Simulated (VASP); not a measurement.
# Ta2O5 (Pmm2) in VASP: a series of runs

Ta2O5 is run at these levels: r2SCAN; tasks: single point.

Everything below comes from runs of VASP 6.6.1. Logs are shortened: lines on timing, memory, paths and dates and some standing lists are left out, and cuts for length are marked.

### 1 The cell of the first run

The structure is orthorhombic, space group Pmm2 (No. 25). Conventional cell: a = 3.666 Å, b = 6.456 Å, c = 3.857 Å, α = 90.00°, β = 90.00°, γ = 90.00°. Ta (site symmetry mm2) has 6 O at 1.87 to 2.17 Å within 2.5 Å. Ta (site symmetry mm2) has 6 O at 1.83 to 2.07 Å within 2.4 Å. Within 2.5 Å of O (site symmetry mm2) lie 2 Ta at 1.87 to 1.99 Å. Within 3.0 Å of O (site symmetry m) lie 3 Ta at 2.07 to 2.17 Å and 9 O at 2.32 to 2.91 Å. O (site symmetry mm2) has 2 Ta at 1.92 to 1.94 Å within 2.5 Å. Within 2.4 Å of O (site symmetry mm2) lie 2 Ta at 1.83 Å.

### 2 Single point, r2SCAN (atoms displaced along a vibrational mode)

POSCAR reads:

```
Ta2O5
1.0
    3.6656528721      0.0000000000      0.0000000000
    0.0000000000      3.8573466781      0.0000000000
    0.0000000000      0.0000000000      6.4561877307
Ta O
2 5
Direct
    0.5000000000      0.0004406747      0.5000000000
    0.0000000000      0.0023189178      0.0000000000
    0.5000000000      0.4844452664      0.5000000000
    0.0000000000     -0.0112153167      0.6796671575
    0.0000000000      0.5001900392      0.0000000000
    0.5000000000      0.0065844766      0.0000000000
    0.0000000000     -0.0112153167      0.3203328425
```

INCAR.step1 reads:

```
SYSTEM = Ta2O5
PREC = Accurate
ENCUT = 520
ISMEAR = 0
SIGMA = 0.05
LREAL = .FALSE.
LASPH = .TRUE.
NELM = 80
NBANDS = 35
GGA = PE
ALGO = Normal
EDIFF = 1E-4
LWAVE = .TRUE.
LCHARG = .FALSE.
```

INCAR.step2 reads:

```
SYSTEM = Ta2O5
PREC = Accurate
ENCUT = 520
EDIFF = 1E-7
ISMEAR = 0
SIGMA = 0.05
LREAL = .FALSE.
LASPH = .TRUE.
NELM = 80
ALGO = Normal
ISIF = 2
LWAVE = .FALSE.
LCHARG = .FALSE.
METAGGA = R2SCAN
LMIXTAU = .TRUE.
NBANDS = 35
ISTART = 1
```

KPOINTS reads:

```
Automatic mesh
0
G
  8 8 4
  0 0 0
```

Potentials or basis: VASP PAW PBE potentials, release 64 (Ta_pv, O).

The run is started by

```bash
cat potpaw_PBE.64/Ta_pv/POTCAR potpaw_PBE.64/O/POTCAR > POTCAR
cp INCAR.step1 INCAR
mpirun -np 1 vasp_std > vasp.out
cp INCAR.step2 INCAR
mpirun -np 1 vasp_std > vasp.out
```

OUTCAR:

```text
SYSTEM = Ta2O5
   PREC = Accurate
   ENCUT = 520
   EDIFF = 1E-7
   ISMEAR = 0
   LREAL = .FALSE.
   LASPH = .TRUE.
   NELM = 80
   ISIF = 2
   METAGGA = R2SCAN
   ISTART = 1

 ion  position               nearest neighbor table
   1  0.500  0.000  0.500-   3 1.87   3 1.99   7 2.17   4 2.17   4 2.17   7 2.17
   2  0.000  0.002  0.000-   6 1.83   6 1.83   5 1.92   5 1.94   4 2.07   7 2.07
   3  0.500  0.484  0.500-   1 1.87   1 1.99
   4  0.000  0.989  0.680-   2 2.07   1 2.17   1 2.17
   5  0.000  0.500  0.000-   2 1.92   2 1.94
   6  0.500  0.007  0.000-   2 1.83   2 1.83
   7  0.000  0.989  0.320-   2 2.07   1 2.17   1 2.17

  LATTYP: Found a simple orthorhombic cell.
 ALAT       =     3.6656528721
 B/A-ratio  =     1.0522945878
 C/A-ratio  =     1.7612654433

  Lattice vectors:

 A1 = (   3.6656528721,   0.0000000000,   0.0000000000)
 A2 = (   0.0000000000,   3.8573466781,   0.0000000000)
 A3 = (   0.0000000000,   0.0000000000,   6.4561877307)

Analysis of symmetry for initial positions (statically):
=====================================================================
 Subroutine PRICEL returns:
 Original cell was already a primitive cell.

 Routine SETGRP: Setting up the symmetry group for a
 simple orthorhombic supercell.

 Subroutine GETGRP returns: Found  4 space group operations
 (whereof  4 operations were pure point group operations)
 out of a pool of  8 trial point group operations.

The static configuration has the point symmetry C_2v.

Analysis of symmetry for dynamics (positions and initial velocities):
=====================================================================
 Subroutine PRICEL returns:
 Original cell was already a primitive cell.

 Routine SETGRP: Setting up the symmetry group for a
 simple orthorhombic supercell.

 Subroutine GETGRP returns: Found  4 space group operations
 (whereof  4 operations were pure point group operations)
 out of a pool of  8 trial point group operations.

The dynamic configuration has the point symmetry C_2v.

 Subroutine INISYM returns: Found  4 space group operations
 (whereof  4 operations are pure point group operations),
 and found     1 'primitive' translations

----------------------------------------------------------------------------------------

                                     Primitive cell

  volume of cell :      91.2885

  direct lattice vectors                    reciprocal lattice vectors
     3.665652872  0.000000000  0.000000000     0.272802700  0.000000000  0.000000000
     0.000000000  3.857346678  0.000000000     0.000000000  0.259245560  0.000000000
     0.000000000  0.000000000  6.456187731     0.000000000  0.000000000  0.154890168

  length of vectors
     3.665652872  3.857346678  6.456187731     0.272802700  0.259245560  0.154890168

  position of ions in fractional coordinates (direct lattice)
     0.500000000  0.000440675  0.500000000
     0.000000000  0.002318918  0.000000000
     0.500000000  0.484445266  0.500000000
     0.000000000  0.988784683  0.679667157
     0.000000000  0.500190039  0.000000000
     0.500000000  0.006584477  0.000000000
     0.000000000  0.988784683  0.320332843

  ion indices of the primitive-cell ions
   primitive index   ion index
                 1           1
                 2           2
                 3           3
                 4           4
                 5           5
                 6           6
                 7           7

----------------------------------------------------------------------------------------

 KPOINTS: Automatic mesh

Automatic generation of k-mesh.
 Grid dimensions read from file:
 generate k-points for:    8    8    4

 Generating k-lattice:

  Cartesian coordinates                     Fractional coordinates (reciprocal lattice)
     0.034100337  0.000000000  0.000000000     0.125000000  0.000000000  0.000000000
     0.000000000  0.032405695  0.000000000     0.000000000  0.125000000  0.000000000
     0.000000000  0.000000000  0.038722542     0.000000000  0.000000000  0.250000000

  Length of vectors
     0.034100337  0.032405695  0.038722542

  Shift w.r.t. Gamma in fractional coordinates (k-lattice)
     0.000000000  0.000000000  0.000000000

 Subroutine IBZKPT returns following result:
 ===========================================

 Found     75 irreducible k-points:

 Following reciprocal coordinates:
            Coordinates               Weight
  0.000000  0.000000  0.000000      1.000000
  0.125000  0.000000  0.000000      2.000000
  0.250000  0.000000  0.000000      2.000000
  0.375000  0.000000  0.000000      2.000000
  0.500000  0.000000  0.000000      1.000000
  0.000000  0.125000  0.000000      2.000000
[... 16 lines left out ...]
  0.250000  0.500000  0.000000      2.000000
  0.375000  0.500000  0.000000      2.000000
 [... further k-points ...]
   k-points           NKPTS =     75   k-points in BZ     NKDIM =     75   number of bands    NBANDS=     35
   number of dos      NEDOS =    301   number of ions     NIONS =      7
   total plane-waves  NPLWV =  40320
   dimension x,y,z NGX =    28 NGY =   30 NGZ =   48
   dimension x,y,z NGXF=    56 NGYF=   60 NGZF=   96
   ions per type =               2   5
   NGX,Y,Z   is equivalent  to a cutoff of  12.70, 12.93, 12.36 a.u.
   NGXF,Y,Z  is equivalent  to a cutoff of  25.40, 25.86, 24.72 a.u.
 SYSTEM =  Ta2O5
   PREC   = accura    normal or accurate (medium, high low for compatibility)
   ISTART =      1    job   : 0-new  1-cont  2-samecut
   ICHARG =      0    charge: 1-file 2-atom 10-const
   ISPIN  =      1    spin polarized calculation?
   LNONCOLLINEAR =      F non collinear calculations
   LSORBIT =      F    spin-orbit coupling
   LASPH  =      T    aspherical Exc in radial PAW
   ENCUT  =  520.0 eV  38.22 Ry    6.18 a.u.   6.82  7.17 12.00*2*pi/ulx,y,z
   NELM   =     80;   NELMIN=  2; NELMDL=  0     # of ELM steps
   EDIFF  = 0.1E-06   stopping-criterion for ELM
   LREAL  =      F    real-space projection
   EDIFFG = 0.1E-05   stopping-criterion for IOM
   NSW    =      0    number of steps for IOM
   IBRION =     -1    ionic relax: 0-MD 1-quasi-New 2-CG
   NFREE  =      0    steps in history (QN), initial steepest desc. (CG)
   ISIF   =      2    stress and relaxation
   ISYM   =      2    0-nonsym 1-usesym 2-fastsym
   POTIM  = 0.5000    time-step for ionic-motion
   TEBEG  =    0.0;   TEEND  =   0.0 temperature during run
   PSTRESS=    0.0 pullay stress
   NELECT =      52.0000    total number of electrons
   NUPDOWN=      -1.0000    fix difference up-down
   EMIN   =  10.00;   EMAX   =-10.00  energy-range for DOS
   EFERMI =   0.00;   METHOD = LEGACY
   ISMEAR =     0;   SIGMA  =   0.05  broadening in eV -4-tet -1-fermi 0-gaus
   EFERMI_NEDOS =   21; number of points for ismear=-14 and -15
   IALGO  =     38    algorithm
   IMIX   =      4    mixing-type and parameters
     AMIX     =   0.40;   BMIX     =  1.00
     AMIX_MAG =   1.60;   BMIX_MAG =  1.00
  volume/ion in A,a.u.               =      13.04        88.01
  Fermi-wavevector in a.u.,A,eV,Ry     =   1.357075  2.564500 25.057209  1.841653
  Thomas-Fermi vector in A             =   2.484024
   LORBIT       =      0    0 simple, 1 ext, 2 COOP (PROOUT), +10 PAW based schemes
   METAGGA = R2SCAN    functional components
   LHFCALC =     F    Hartree Fock is set to
   AEXX    =    0.0000 exact exchange contribution
   IVDW    =     0    specifies the selected vdW correction
   LEPSILON=     F    determine dielectric tensor
   LRPA    =     F    only Hartree local field effects (RPA)
 non-spin polarized calculation
 Gauss-broadening in eV      SIGMA  =   0.05
  energy-cutoff  :      520.00
  volume of cell :       91.29
 maximum number of plane-waves:      2494
 NGX is ok and might be reduce to    28
   NGX = 13   NGY = 15   NGZ = 25

 number of electron      51.9999999 magnetization

 Free energy of the ion-electron system (eV)
  ---------------------------------------------------
  ext. energy  EPLUGINS =         0.00000000
  ---------------------------------------------------
  free energy    TOTEN  =      -146.25696290 eV

  energy without entropy =     -146.25696290  energy(sigma->0) =     -146.25696290

 E-fermi :   2.4241     XC(G=0): -11.1137

 val. band max:        2.0744179026   @ k =   0.5000   0.5000   0.5000
 cond. band min:       2.7589747729   @ k =   0.5000   0.0000   0.0000
 fundamental gap:      0.6845568703
 Fermi energy:         2.4241496119

 k-point     1 :       0.0000    0.0000    0.0000
  band No.  band energies     occupation
      1     -35.9212      2.00000
      2     -35.6434      2.00000
      3     -35.4845      2.00000
      4     -33.5795      2.00000
      5     -33.4476      2.00000
      6     -33.2152      2.00000
[... 27 lines left out ...]
     34       8.5663      0.00000
     35       8.8843      0.00000

 k-point     2 :       0.1250    0.0000    0.0000
  band No.  band energies     occupation
      1     -35.9182      2.00000
      2     -35.6427      2.00000
      3     -35.5016      2.00000
      4     -33.6234      2.00000
      5     -33.4461      2.00000
      6     -33.2135      2.00000
[... 27 lines left out ...]
     34       8.3557      0.00000
     35       8.6559      0.00000

 k-point     3 :       0.2500    0.0000    0.0000
  band No.  band energies     occupation
      1     -35.9107      2.00000
      2     -35.6410      2.00000
      3     -35.5426      2.00000
      4     -33.7267      2.00000
      5     -33.4426      2.00000
      6     -33.2094      2.00000
[... 27 lines left out ...]
     34       7.7260      0.00000
     35       9.0135      0.00000
[... 723 lines left out ...]
 k-point    23 :       0.2500    0.5000    0.0000
  band No.  band energies     occupation
      1     -35.9058      2.00000
      2     -35.7741      2.00000
      3     -35.5376      2.00000
      4     -33.7212      2.00000
      5     -33.4371      2.00000
      6     -33.3556      2.00000
[... 27 lines left out ...]
     34       9.0484      0.00000
     35      10.5347      0.00000

 k-point    24 :       0.3750    0.5000    0.0000
  band No.  band energies     occupation
      1     -35.8984      2.00000
      2     -35.7721      2.00000
      3     -35.5779      2.00000
      4     -33.8210      2.00000
      5     -33.4336      2.00000
      6     -33.3511      2.00000
[... 27 lines left out ...]
     34      10.0106      0.00000
     35      10.5488      0.00000

 [... further k-points ...]

------------------------ aborting loop because EDIFF is reached ----------------------------------------

  FORCE on cell =-STRESS in cart. coord.  units (eV):
  Direction    XX          YY          ZZ          XY          YZ          ZX
  --------------------------------------------------------------------------------------
  -------------------------------------------------------------------------------------
  Total        0.9352954      1.5389073      0.3158861      0.0000000      0.0000000      0.0000000
  in kB       16.4150881     27.0088986      5.5440213      0.0000000      0.0000000      0.0000000
  external PRESSURE =      16.3226693 kB  Pullay stress =       0.0000000 kB

 VOLUME and BASIS-vectors are now :
 -----------------------------------------------------------------------------
  energy-cutoff  :      520.00
  volume of cell :       91.29
      direct lattice vectors                 reciprocal lattice vectors
     3.665652872  0.000000000  0.000000000     0.272802700  0.000000000  0.000000000
     0.000000000  3.857346678  0.000000000     0.000000000  0.259245560  0.000000000
     0.000000000  0.000000000  6.456187731     0.000000000  0.000000000  0.154890168

 POSITION                                       TOTAL-FORCE (eV/Angst)
 -----------------------------------------------------------------------------------
      1.83283      0.00170      3.22809        -0.000000     -0.185010      0.000000
      0.00000      0.00894      0.00000        -0.000000     -0.117408      0.000000
      1.83283      1.86867      3.22809        -0.000000      0.221833      0.000000
      0.00000      3.81409      4.38806         0.000000      0.046829     -0.006079
      0.00000      1.92941      0.00000        -0.000000      0.014238      0.000000
      1.83283      0.02540      0.00000        -0.000000     -0.027312      0.000000
      0.00000      3.81409      2.06813         0.000000      0.046829      0.006079
 -----------------------------------------------------------------------------------
    total drift:                                0.000000     -0.000004      0.000003

  FREE ENERGIE OF THE ION-ELECTRON SYSTEM (eV)
  ---------------------------------------------------
  free  energy   TOTEN  =      -146.2569628972 eV

  energy  without entropy=     -146.2569628972  energy(sigma->0) =     -146.25696290
```

Run time: 5.9 min. Hardware: 1 thread of Intel Xeon 6975P-C (Granite Rapids), shared host; peak memory 0.33 GiB.

Results:

```
Free energy            : -146.2570 eV
Pressure               : 1.6 GPa
Largest force          : 0.222 eV/Å
Band gap on the k mesh : 0.68 eV (least direct gap 0.90 eV)
```

Forces in eV/Å, atoms in the order of the input:
```
Ta   0.000 -0.185  0.000
Ta   0.000 -0.117  0.000
O    0.000  0.222  0.000
O    0.000  0.047 -0.006
O    0.000  0.014  0.000
O    0.000 -0.027  0.000
O    0.000  0.047  0.006
```

Stress tensor (GPa, compression positive):
```
1.64 0.00 0.00
0.00 2.70 0.00
0.00 0.00 0.55
```

Caveat: the cell differs from its parent crystal (atoms displaced along a vibrational mode); the PAW data sets were made with another functional, which shifts forces and pressure a little; spin-orbit coupling is left out, which moves the levels of the heavy elements.

### 3 Single point, r2SCAN (atoms displaced along a vibrational mode)

POSCAR reads:

```
Ta2O5
1.0
    3.6656528721      0.0000000000      0.0000000000
    0.0000000000      3.8573466781      0.0000000000
    0.0000000000      0.0000000000      6.4561877307
Ta O
2 5
Direct
    0.5000000000     -0.0002203374      0.5000000000
    0.0000000000     -0.0011594589      0.0000000000
    0.5000000000      0.5077773668      0.5000000000
    0.0000000000      0.0056076584      0.6796671575
    0.0000000000      0.4999049804      0.0000000000
    0.5000000000     -0.0032922383      0.0000000000
    0.0000000000      0.0056076584      0.3203328425
```

INCAR.step1 reads:

```
SYSTEM = Ta2O5
PREC = Accurate
ENCUT = 520
ISMEAR = 0
SIGMA = 0.05
LREAL = .False.
LASPH = .True.
NELM = 100
NBANDS = 35
GGA = PE
ALGO = Normal
EDIFF = 1E-4
LWAVE = .True.
LCHARG = .False.
```

INCAR.step2 reads:

```
SYSTEM = Ta2O5
PREC = Accurate
ENCUT = 520
EDIFF = 1E-6
ISMEAR = 0
SIGMA = 0.05
LREAL = .False.
LASPH = .True.
NELM = 100
ALGO = Normal
ISIF = 2
LWAVE = .False.
LCHARG = .False.
METAGGA = R2SCAN
LMIXTAU = .True.
NBANDS = 35
ISTART = 1
```

KPOINTS reads:

```
regular mesh
0
Gamma
  8 8 4
  0 0 0
```

Potentials or basis: VASP PAW PBE potentials, release 64 (Ta_pv, O).

The run is started by

```bash
cat potpaw_PBE.64/Ta_pv/POTCAR potpaw_PBE.64/O/POTCAR > POTCAR
cp INCAR.step1 INCAR
mpirun -np 1 vasp_std > vasp.out
cp INCAR.step2 INCAR
mpirun -np 1 vasp_std > vasp.out
```

Run time: 5.1 min. Hardware: 1 thread of Intel Xeon 6975P-C (Granite Rapids), shared host; peak memory 0.33 GiB.

The run converged. Its results:

```yaml
Free_energy: -146.2634 eV
Pressure: 1.4 GPa
Largest_force: 0.079 eV/Å
Band_gap_on_the_k_mesh: 0.62 eV (least direct gap 0.89 eV)
```

Forces in eV/Å, atoms in the order of the input:
```
Ta   0.000  0.059  0.000
Ta   0.000  0.058  0.000
O    0.000 -0.079  0.000
O    0.000 -0.022 -0.018
O    0.000 -0.007  0.000
O    0.000  0.013  0.000
O    0.000 -0.022  0.018
```

Stress tensor (GPa, compression positive):
```
1.63 0.00 0.00
0.00 1.82 0.00
0.00 0.00 0.60
```

Levels at points of the mesh, in eV from the valence-band top:
```
           k point  band 22  band 23  band 24  band 25  band 26  band 27  band 28  band 29  band 30  band 31
(0.00, 0.00, 0.00)    -2.01    -1.73    -1.07    -0.93    -0.76     0.77     1.25     1.54     2.52     2.82
(0.50, 0.00, 0.00)    -2.60    -2.19    -1.70    -1.35    -1.31     0.62     0.81     2.70     3.65     3.78
(0.00, 0.50, 0.00)    -2.65    -2.57    -1.76    -1.53    -0.93     1.05     2.59     4.28     4.28     5.95
(0.50, 0.50, 0.00)    -2.57    -2.39    -1.69    -1.07     0.00     0.89     3.70     3.88     4.76     6.38
(0.00, 0.00, 0.50)    -2.33    -2.14    -1.42    -0.95    -0.76     1.26     1.42     1.78     2.80     3.20
(0.50, 0.00, 0.50)    -2.65    -2.30    -1.63    -1.33    -1.19     0.67     1.14     1.90     3.39     4.27
(0.00, 0.50, 0.50)    -2.70    -2.66    -1.82    -1.74    -1.58     1.64     3.24     4.29     4.29     5.95
(0.50, 0.50, 0.50)    -3.64    -3.35    -2.47    -0.99     0.00     1.24     3.47     3.90     4.71     6.30
```

Caveat: the cell differs from its parent crystal (atoms displaced along a vibrational mode); the PAW data sets were made with another functional, which shifts forces and pressure a little; spin-orbit coupling is left out, which moves the levels of the heavy elements.
